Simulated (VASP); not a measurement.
# NbAu2 (P1) in VASP: further runs

The runs below take NbAu2 through single point, with PBEsol.

Program: VASP 6.6.1. These are calculated values, not measurements. Logs are shortened: lines on timing, memory, paths and dates and some standing lists are left out, and cuts for length are marked.

**1. The cell of the first run**

The typed cell holds 3 atoms: a = 4.610 Å, b = 4.610 Å, c = 2.720 Å, α = 90.00°, β = 90.00°, γ = 120.00°.

**2. Single point, PBEsol**

INCAR reads:

```
SYSTEM = NbAu2
ALGO = Normal
EDIFF = 1E-6
ENCUT = 520
GGA = PS
ISIF = 2
ISMEAR = -1
LASPH = .TRUE.
LCHARG = .FALSE.
LREAL = .FALSE.
LWAVE = .FALSE.
NBANDS = 24
NELM = 80
PREC = Accurate
SIGMA = 0.08
```

KPOINTS reads:

```
k-points
0
G
  5 5 7
  0 0 0
```

POSCAR reads:

```
NbAu2
1.0
    4.6100000000      0.0000000000      0.0000000000
   -2.3050000000      3.9923771114      0.0000000000
    0.0000000000      0.0000000000      2.7200000000
Nb Au
1 2
Direct
    0.0049071702     -0.0098229699      0.0166040441
    0.3319176439      0.6669728149      0.4752389706
    0.6657677706      0.3376604871      0.5169290441
```

Potentials or basis: VASP PAW PBE potentials, release 64 (Nb_sv, Au).

Started as:

```sh
$ cat potpaw_PBE.64/Nb_sv/POTCAR potpaw_PBE.64/Au/POTCAR > POTCAR
$ mpirun -np 1 vasp_std > vasp.out
```

OUTCAR:

```text
SYSTEM = NbAu2
   EDIFF = 1E-6
   ENCUT = 520
   GGA = PS
   ISIF = 2
   ISMEAR = -1
   LASPH = .TRUE.
   LREAL = .FALSE.
   NELM = 80
   PREC = Accurate

 ion  position               nearest neighbor table
   1  0.005  0.990  0.017-   2 2.88   3 2.94   3 2.94   2 2.96   3 2.97   3 2.97   2 2.98   2 2.98
                             3 3.06   3 3.06   2 3.06   2 3.08
   2  0.332  0.667  0.475-   3 2.65   3 2.66   3 2.68   1 2.88   1 2.96   1 2.98   1 2.98   1 3.06
                             1 3.08
   3  0.666  0.338  0.517-   2 2.65   2 2.66   2 2.68   1 2.94   1 2.94   1 2.97   1 2.97   1 3.06
                             1 3.06

  LATTYP: Found a hexagonal cell.
 ALAT       =     4.6100000000
 C/A-ratio  =     0.5900216920

  Lattice vectors:

 A1 = (   4.6100000000,   0.0000000000,   0.0000000000)
 A2 = (  -2.3050000000,   3.9923771114,   0.0000000000)
 A3 = (   0.0000000000,   0.0000000000,   2.7200000000)

Analysis of symmetry for initial positions (statically):
=====================================================================
 Subroutine PRICEL returns:
 Original cell was already a primitive cell.

 Routine SETGRP: Setting up the symmetry group for a
 hexagonal supercell.

 Subroutine GETGRP returns: Found  1 space group operations
 (whereof  1 operations were pure point group operations)
 out of a pool of 24 trial point group operations.

The static configuration has the point symmetry C_1 .

Analysis of symmetry for dynamics (positions and initial velocities):
=====================================================================
 Subroutine PRICEL returns:
 Original cell was already a primitive cell.

 Routine SETGRP: Setting up the symmetry group for a
 hexagonal supercell.

 Subroutine GETGRP returns: Found  1 space group operations
 (whereof  1 operations were pure point group operations)
 out of a pool of 24 trial point group operations.

The dynamic configuration has the point symmetry C_1 .

 Subroutine INISYM returns: Found  1 space group operations
 (whereof  1 operations are pure point group operations),
 and found     1 'primitive' translations

----------------------------------------------------------------------------------------

                                     Primitive cell

  volume of cell :      50.0612

  direct lattice vectors                    reciprocal lattice vectors
     4.610000000  0.000000000  0.000000000     0.216919740  0.125238670  0.000000000
    -2.305000000  3.992377111  0.000000000     0.000000000  0.250477340  0.000000000
     0.000000000  0.000000000  2.720000000     0.000000000  0.000000000  0.367647059

  length of vectors
     4.610000000  4.610000000  2.720000000     0.250477340  0.250477340  0.367647059

  position of ions in fractional coordinates (direct lattice)
     0.004907170  0.990177030  0.016604044
     0.331917644  0.666972815  0.475238971
     0.665767771  0.337660487  0.516929044

  ion indices of the primitive-cell ions
   primitive index   ion index
                 1           1
                 2           2
                 3           3

----------------------------------------------------------------------------------------

 KPOINTS: k-points

Automatic generation of k-mesh.
 Grid dimensions read from file:
 generate k-points for:    5    5    7

 Generating k-lattice:

  Cartesian coordinates                     Fractional coordinates (reciprocal lattice)
     0.043383948  0.025047734  0.000000000     0.200000000 -0.000000000  0.000000000
     0.000000000  0.050095468  0.000000000     0.000000000  0.200000000  0.000000000
     0.000000000  0.000000000  0.052521008     0.000000000  0.000000000  0.142857143

  Length of vectors
     0.050095468  0.050095468  0.052521008

  Shift w.r.t. Gamma in fractional coordinates (k-lattice)
     0.000000000  0.000000000  0.000000000

 Subroutine IBZKPT returns following result:
 ===========================================

 Found     88 irreducible k-points:

 Following reciprocal coordinates:
            Coordinates               Weight
  0.000000  0.000000  0.000000      1.000000
  0.200000  0.000000  0.000000      2.000000
  0.000000  0.200000  0.000000      2.000000
 -0.200000  0.200000  0.000000      2.000000
  0.400000  0.000000  0.000000      2.000000
  0.000000  0.400000  0.000000      2.000000
[... 16 lines left out ...]
 -0.400000  0.400000  0.142857      2.000000
 -0.400000 -0.000000  0.142857      2.000000
 [... further k-points ...]
   k-points           NKPTS =     88   k-points in BZ     NKDIM =     88   number of bands    NBANDS=     24
   number of dos      NEDOS =    301   number of ions     NIONS =      3
   total plane-waves  NPLWV =  25920
   dimension x,y,z NGX =    36 NGY =   36 NGZ =   20
   dimension x,y,z NGXF=    72 NGYF=   72 NGZF=   40
   ions per type =               1   2
   NGX,Y,Z   is equivalent  to a cutoff of  12.98, 12.98, 12.22 a.u.
   NGXF,Y,Z  is equivalent  to a cutoff of  25.96, 25.96, 24.45 a.u.
 SYSTEM =  NbAu2
   PREC   = accura    normal or accurate (medium, high low for compatibility)
   ISTART =      0    job   : 0-new  1-cont  2-samecut
   ICHARG =      2    charge: 1-file 2-atom 10-const
   ISPIN  =      1    spin polarized calculation?
   LNONCOLLINEAR =      F non collinear calculations
   LSORBIT =      F    spin-orbit coupling
   LASPH  =      T    aspherical Exc in radial PAW
   ENCUT  =  520.0 eV  38.22 Ry    6.18 a.u.   8.57  8.57  5.06*2*pi/ulx,y,z
   NELM   =     80;   NELMIN=  2; NELMDL= -5     # of ELM steps
   EDIFF  = 0.1E-05   stopping-criterion for ELM
   LREAL  =      F    real-space projection
   EDIFFG = 0.1E-04   stopping-criterion for IOM
   NSW    =      0    number of steps for IOM
   IBRION =     -1    ionic relax: 0-MD 1-quasi-New 2-CG
   NFREE  =      0    steps in history (QN), initial steepest desc. (CG)
   ISIF   =      2    stress and relaxation
   ISYM   =      2    0-nonsym 1-usesym 2-fastsym
   POTIM  = 0.5000    time-step for ionic-motion
   TEBEG  =    0.0;   TEEND  =   0.0 temperature during run
   PSTRESS=    0.0 pullay stress
   NELECT =      35.0000    total number of electrons
   NUPDOWN=      -1.0000    fix difference up-down
   EMIN   =  10.00;   EMAX   =-10.00  energy-range for DOS
   EFERMI =   0.00;   METHOD = LEGACY
   ISMEAR =    -1;   SIGMA  =   0.08  broadening in eV -4-tet -1-fermi 0-gaus
   EFERMI_NEDOS =   21; number of points for ismear=-14 and -15
   IALGO  =     38    algorithm
   IMIX   =      4    mixing-type and parameters
     AMIX     =   0.40;   BMIX     =  1.00
     AMIX_MAG =   1.60;   BMIX_MAG =  1.00
  volume/ion in A,a.u.               =      16.69       112.61
  Fermi-wavevector in a.u.,A,eV,Ry     =   1.452994  2.745760 28.724491  2.111191
  Thomas-Fermi vector in A             =   2.570311
   LORBIT       =      0    0 simple, 1 ext, 2 COOP (PROOUT), +10 PAW based schemes
   GGA     = PS    functional components
   LHFCALC =     F    Hartree Fock is set to
   AEXX    =    0.0000 exact exchange contribution
   IVDW    =     0    specifies the selected vdW correction
   LEPSILON=     F    determine dielectric tensor
   LRPA    =     F    only Hartree local field effects (RPA)
 non-spin polarized calculation
  energy-cutoff  :      520.00
  volume of cell :       50.06
 maximum number of plane-waves:      1366
 NGX is ok and might be reduce to    36
   NGX = 17   NGY = 17   NGZ = 11

 number of electron      35.0000000 magnetization

 Free energy of the ion-electron system (eV)
  ---------------------------------------------------
  ext. energy  EPLUGINS =         0.00000000
  ---------------------------------------------------
  free energy    TOTEN  =       -19.41380083 eV

  energy without entropy =      -19.39280548  energy(sigma->0) =      -19.40330316

 E-fermi :  11.4108     XC(G=0): -13.0377

 val. band max:       11.4079548134   @ k =  -0.2000  -0.2000   0.4286
 cond. band min:      11.4163832784   @ k =  -0.2000   0.4000   0.4286
 fundamental gap:      0.0084284650
 Fermi energy:        11.4108209463

 k-point     1 :       0.0000    0.0000    0.0000
  band No.  band energies     occupation
      1     -44.2670      2.00000
      2     -20.4076      2.00000
      3     -20.4061      2.00000
      4     -19.4678      2.00000
      5       1.3281      2.00000
      6       3.8460      2.00000
[... 16 lines left out ...]
     23      17.3783      0.00000
     24      18.8028      0.00000

 k-point     2 :       0.2000    0.0000    0.0000
  band No.  band energies     occupation
      1     -44.2668      2.00000
      2     -20.4112      2.00000
      3     -20.4071      2.00000
      4     -19.4681      2.00000
      5       1.8014      2.00000
      6       3.9908      2.00000
[... 16 lines left out ...]
     23      15.4719      0.00000
     24      19.3962      0.00000

 k-point     3 :       0.0000    0.2000    0.0000
  band No.  band energies     occupation
      1     -44.2668      2.00000
      2     -20.4124      2.00000
      3     -20.4060      2.00000
      4     -19.4681      2.00000
      5       1.8001      2.00000
      6       3.9881      2.00000
[... 16 lines left out ...]
     23      15.4819      0.00000
     24      19.3781      0.00000

 k-point     4 :      -0.2000    0.2000    0.0000
  band No.  band energies     occupation
      1     -44.2668      2.00000
      2     -20.4115      2.00000
      3     -20.4068      2.00000
      4     -19.4681      2.00000
      5       1.8016      2.00000
      6       3.9911      2.00000
[... 16 lines left out ...]
     23      15.4344      0.00000
     24      19.4174      0.00000

 k-point     5 :       0.4000    0.0000    0.0000
  band No.  band energies     occupation
      1     -44.2664      2.00000
      2     -20.4184      2.00000
      3     -20.4071      2.00000
      4     -19.4684      2.00000
      5       2.8813      2.00000
      6       3.6360      2.00000
[... 16 lines left out ...]
     23      16.9038      0.00000
     24      21.2428      0.00000

 k-point     6 :       0.0000    0.4000    0.0000
  band No.  band energies     occupation
      1     -44.2664      2.00000
      2     -20.4197      2.00000
      3     -20.4059      2.00000
      4     -19.4684      2.00000
      5       2.8735      2.00000
      6       3.6478      2.00000
[... 16 lines left out ...]
     23      16.9245      0.00000
     24      21.2014      0.00000
[... 379 lines left out ...]
 k-point    21 :       0.4000    0.0000    0.1429
  band No.  band energies     occupation
      1     -44.2337      2.00000
      2     -20.3851      2.00000
      3     -20.3760      2.00000
      4     -19.7421      2.00000
      5       3.3722      2.00000
      6       3.9878      2.00000
[... 16 lines left out ...]
     23      16.9996      0.00000
     24      21.6479      0.00000

 k-point    22 :       0.0000    0.4000    0.1429
  band No.  band energies     occupation
      1     -44.2337      2.00000
      2     -20.3864      2.00000
      3     -20.3747      2.00000
      4     -19.7421      2.00000
      5       3.3526      2.00000
      6       4.0085      2.00000
[... 16 lines left out ...]
     23      16.9885      0.00000
     24      21.7124      0.00000

 k-point    23 :      -0.4000    0.4000    0.1429
  band No.  band energies     occupation
      1     -44.2337      2.00000
      2     -20.3854      2.00000
      3     -20.3756      2.00000
      4     -19.7421      2.00000
      5       3.3751      2.00000
      6       3.9842      2.00000
[... 16 lines left out ...]
     23      17.0162      0.00000
     24      21.6703      0.00000

 k-point    24 :      -0.4000   -0.0000    0.1429
  band No.  band energies     occupation
      1     -44.2337      2.00000
      2     -20.3851      2.00000
      3     -20.3760      2.00000
      4     -19.7421      2.00000
      5       3.3603      2.00000
      6       3.9925      2.00000
[... 16 lines left out ...]
     23      16.9743      0.00000
     24      21.7330      0.00000

 [... further k-points ...]

------------------------ aborting loop because EDIFF is reached ----------------------------------------

  FORCE on cell =-STRESS in cart. coord.  units (eV):
  Direction    XX          YY          ZZ          XY          YZ          ZX
  --------------------------------------------------------------------------------------
  -------------------------------------------------------------------------------------
  Total        0.6578965      0.2993523      0.4025665     -0.1258802     -0.0541047      0.0645374
  in kB       21.0555580      9.5805807     12.8838845     -4.0287142     -1.7315870      2.0654792
  external PRESSURE =      14.5066744 kB  Pullay stress =       0.0000000 kB

 VOLUME and BASIS-vectors are now :
 -----------------------------------------------------------------------------
  energy-cutoff  :      520.00
  volume of cell :       50.06
      direct lattice vectors                 reciprocal lattice vectors
     4.610000000  0.000000000  0.000000000     0.216919740  0.125238670  0.000000000
    -2.305000000  3.992377111  0.000000000     0.000000000  0.250477340  0.000000000
     0.000000000  0.000000000  2.720000000     0.000000000  0.000000000  0.367647059

 POSITION                                       TOTAL-FORCE (eV/Angst)
 -----------------------------------------------------------------------------------
     -2.25974      3.95316      0.04516        -0.388605      0.347772     -0.211774
     -0.00723      2.66281      1.29265         0.135691      0.003319      0.236698
      2.29088      1.34807      1.40605         0.252914     -0.351091     -0.024924
 -----------------------------------------------------------------------------------
    total drift:                               -0.000164      0.000017     -0.000143

  FREE ENERGIE OF THE ION-ELECTRON SYSTEM (eV)
  ---------------------------------------------------
  free  energy   TOTEN  =       -19.4138008298 eV

  energy  without entropy=      -19.3928054844  energy(sigma->0) =      -19.40330316
```

Run time: 2.3 min. Hardware: 1 thread of AMD EPYC 7R13, shared host; peak memory 0.24 GiB.

Results:

```
Free energy            : -19.4138 eV
Pressure               : 1.5 GPa
Largest force          : 0.563 eV/Å
Band gap on the k mesh : zero (an odd number of electrons rules out a gap without spin polarisation)
```

Forces on the atoms (eV/Å):
```
Nb  -0.389  0.348 -0.212
Au   0.136  0.003  0.237
Au   0.253 -0.351 -0.025
```

Caveat: the PAW data sets were made with another functional, which shifts forces and pressure a little; spin-orbit coupling is left out, which moves the levels of the heavy elements.

**3. Single point, PBEsol**

INCAR reads:

```
PREC = Accurate
ENCUT = 520
EDIFF = 1E-7
ISMEAR = -1
SIGMA = 0.08
LREAL = False
LASPH = True
NELM = 80
ALGO = Normal
ISIF = 2
LWAVE = False
LCHARG = False
GGA = PS
NBANDS = 24
```

KPOINTS reads:

```
regular mesh
0
Gamma
  5 5 7
```

POSCAR reads:

```
NbAu2
1.0
    4.6100000000      0.0000000000      0.0000000000
   -2.3050000000      3.9923771114      0.0000000000
    0.0000000000      0.0000000000      2.7200000000
Nb Au
1 2
Direct
    0.0051917743     -0.0101240436      0.0208040441
    0.3319499832      0.6671576671      0.4650077206
    0.6656010186      0.3376176554      0.5251794118
```

Potentials or basis: VASP PAW PBE potentials, release 64 (Nb_sv, Au).

Started as:

```sh
$ cat potpaw_PBE.64/Nb_sv/POTCAR potpaw_PBE.64/Au/POTCAR > POTCAR
$ mpirun -np 1 vasp_std > vasp.out
```

Wall time 2.4 min (1 thread of AMD EPYC 7R13, shared host); peak memory 0.24 GiB.

Results (log left out):

- Free energy: -19.4010 eV
- Pressure: 1.5 GPa
- Largest force: 0.603 eV/Å
- Band gap on the k mesh: zero (an odd number of electrons rules out a gap without spin polarisation)

Forces in eV/Å, atoms in the order of the input:
```
Nb  -0.408  0.359 -0.261
Au   0.146 -0.016  0.319
Au   0.263 -0.343 -0.059
```

Stress tensor (GPa, compression positive):
```
 2.15 -0.44  0.27
-0.44  1.05 -0.22
 0.27 -0.22  1.40
```

Levels at points of the mesh, in eV from the Fermi level:
```tsv
k point	band 15	band 16	band 17	band 18	band 19	band 20	band 21	band 22
(0.00, 0.00, 0.00)	-3.48	-2.64	-2.34	-2.31	2.65	2.67	2.68	5.90
```

Caveat: the PAW data sets were made with another functional, which shifts forces and pressure a little; spin-orbit coupling is left out, which moves the levels of the heavy elements.

**4. Single point, PBEsol**

INCAR reads:

```
PREC     = Accurate       # precision mode
ENCUT    = 520            # plane-wave cutoff, eV
EDIFF    = 1E-6           # SCF threshold, eV
ISMEAR   = -1             # smearing method
SIGMA    = 0.08           # smearing width, eV
LREAL    = F              # projectors in reciprocal space
LASPH    = T              # aspherical terms in the spheres
NELM     = 80             # most SCF steps
ALGO     = Normal         # electronic algorithm
ISIF     = 2              # what is computed and relaxed
LWAVE    = F              # write WAVECAR
LCHARG   = F              # write CHGCAR
GGA      = PS             # functional
NBANDS   = 24             # bands
```

KPOINTS is that of step 3.

POSCAR reads:

```
NbAu2
1.0
    4.6100000000      0.0000000000      0.0000000000
   -2.3050000000      3.9923771114      0.0000000000
    0.0000000000      0.0000000000      2.7200000000
Nb Au
1 2
Direct
    0.0049069868     -0.0098224689      0.0166036765
    0.3319178944      0.6669733158      0.4752397059
    0.6657677371      0.3376599861      0.5169283088
```

Started as:

```sh
$ cat potpaw_PBE.64/Nb_sv/POTCAR potpaw_PBE.64/Au/POTCAR > POTCAR
$ mpirun -np 1 vasp_std > vasp.out
```

Run time: 2.3 min. Hardware: 1 thread of AMD EPYC 7R13, shared host; peak memory 0.24 GiB.

The run converged. Its results:

```yaml
Free_energy: -19.4138 eV
Pressure: 1.5 GPa
Largest_force: 0.563 eV/Å
Band_gap_on_the_k_mesh: zero (an odd number of electrons rules out a gap without spin polarisation)
```

Forces on the atoms (eV/Å):
```
Nb  -0.389  0.348 -0.212
Au   0.136  0.003  0.237
Au   0.253 -0.351 -0.025
```

Stress tensor (GPa, compression positive):
```
 2.11 -0.40  0.21
-0.40  0.96 -0.17
 0.21 -0.17  1.29
```

Levels at points of the mesh, in eV from the Fermi level:
| k point | band 16 | band 17 | band 18 | band 19 | band 20 | band 21 |
| --- | --- | --- | --- | --- | --- | --- |
| (0.00, 0.00, 0.00) | -2.64 | -2.36 | -2.32 | 2.66 | 2.68 | 2.68 |

Caveat: the PAW data sets were made with another functional, which shifts forces and pressure a little; spin-orbit coupling is left out, which moves the levels of the heavy elements.

**5. Single point, PBEsol**

INCAR reads:

```
SYSTEM = NbAu2
ALGO     = Normal         ! electronic algorithm
EDIFF    = 1E-6           ! SCF threshold, eV
ENCUT    = 520            ! plane-wave cutoff, eV
GGA      = PS             ! functional
ISIF     = 2              ! what is computed and relaxed
ISMEAR   = -1             ! smearing method
LASPH    = .TRUE.         ! aspherical terms in the spheres
LCHARG   = .FALSE.        ! write CHGCAR
LREAL    = .FALSE.        ! projectors in reciprocal space
LWAVE    = .FALSE.        ! write WAVECAR
NBANDS   = 24             ! bands
NELM     = 100            ! most SCF steps
PREC     = Accurate       ! precision mode
SIGMA    = 0.08           ! smearing width, eV
```

KPOINTS reads:

```
k-points
0
G
  5 5 7
  0 0 0
```

POSCAR reads:

```
NbAu2
1.0
    4.6100000000      0.0000000000      0.0000000000
   -2.3050000000      3.9923771114      0.0000000000
    0.0000000000      0.0000000000      2.7200000000
Nb Au
1 2
Direct
    0.0051915328     -0.0101227912      0.0208029412
    0.3319506094      0.6671589195      0.4650110294
    0.6656005758      0.3376159021      0.5251768382
```

Started as:

```sh
$ cat potpaw_PBE.64/Nb_sv/POTCAR potpaw_PBE.64/Au/POTCAR > POTCAR
$ mpirun -np 1 vasp_std > vasp.out
```

Wall time 2.1 min (1 thread of AMD EPYC 7R13, shared host); peak memory 0.24 GiB.

Results (log left out):

```yaml
Free_energy: -19.4011 eV
Pressure: 1.5 GPa
Largest_force: 0.603 eV/Å
Band_gap_on_the_k_mesh: zero (an odd number of electrons rules out a gap without spin polarisation)
```

Forces on the atoms (eV/Å):
```
Nb  -0.408  0.359 -0.261
Au   0.146 -0.016  0.319
Au   0.263 -0.343 -0.059
```

Stress tensor (GPa, compression positive):
```
 2.15 -0.44  0.27
-0.44  1.04 -0.22
 0.27 -0.22  1.40
```

Levels at points of the mesh, in eV from the Fermi level:
| k point | band 16 | band 17 | band 18 | band 19 | band 20 | band 21 |
| --- | --- | --- | --- | --- | --- | --- |
| (0.00, 0.00, 0.00) | -2.64 | -2.34 | -2.31 | 2.65 | 2.67 | 2.68 |

Caveat: the PAW data sets were made with another functional, which shifts forces and pressure a little; spin-orbit coupling is left out, which moves the levels of the heavy elements.
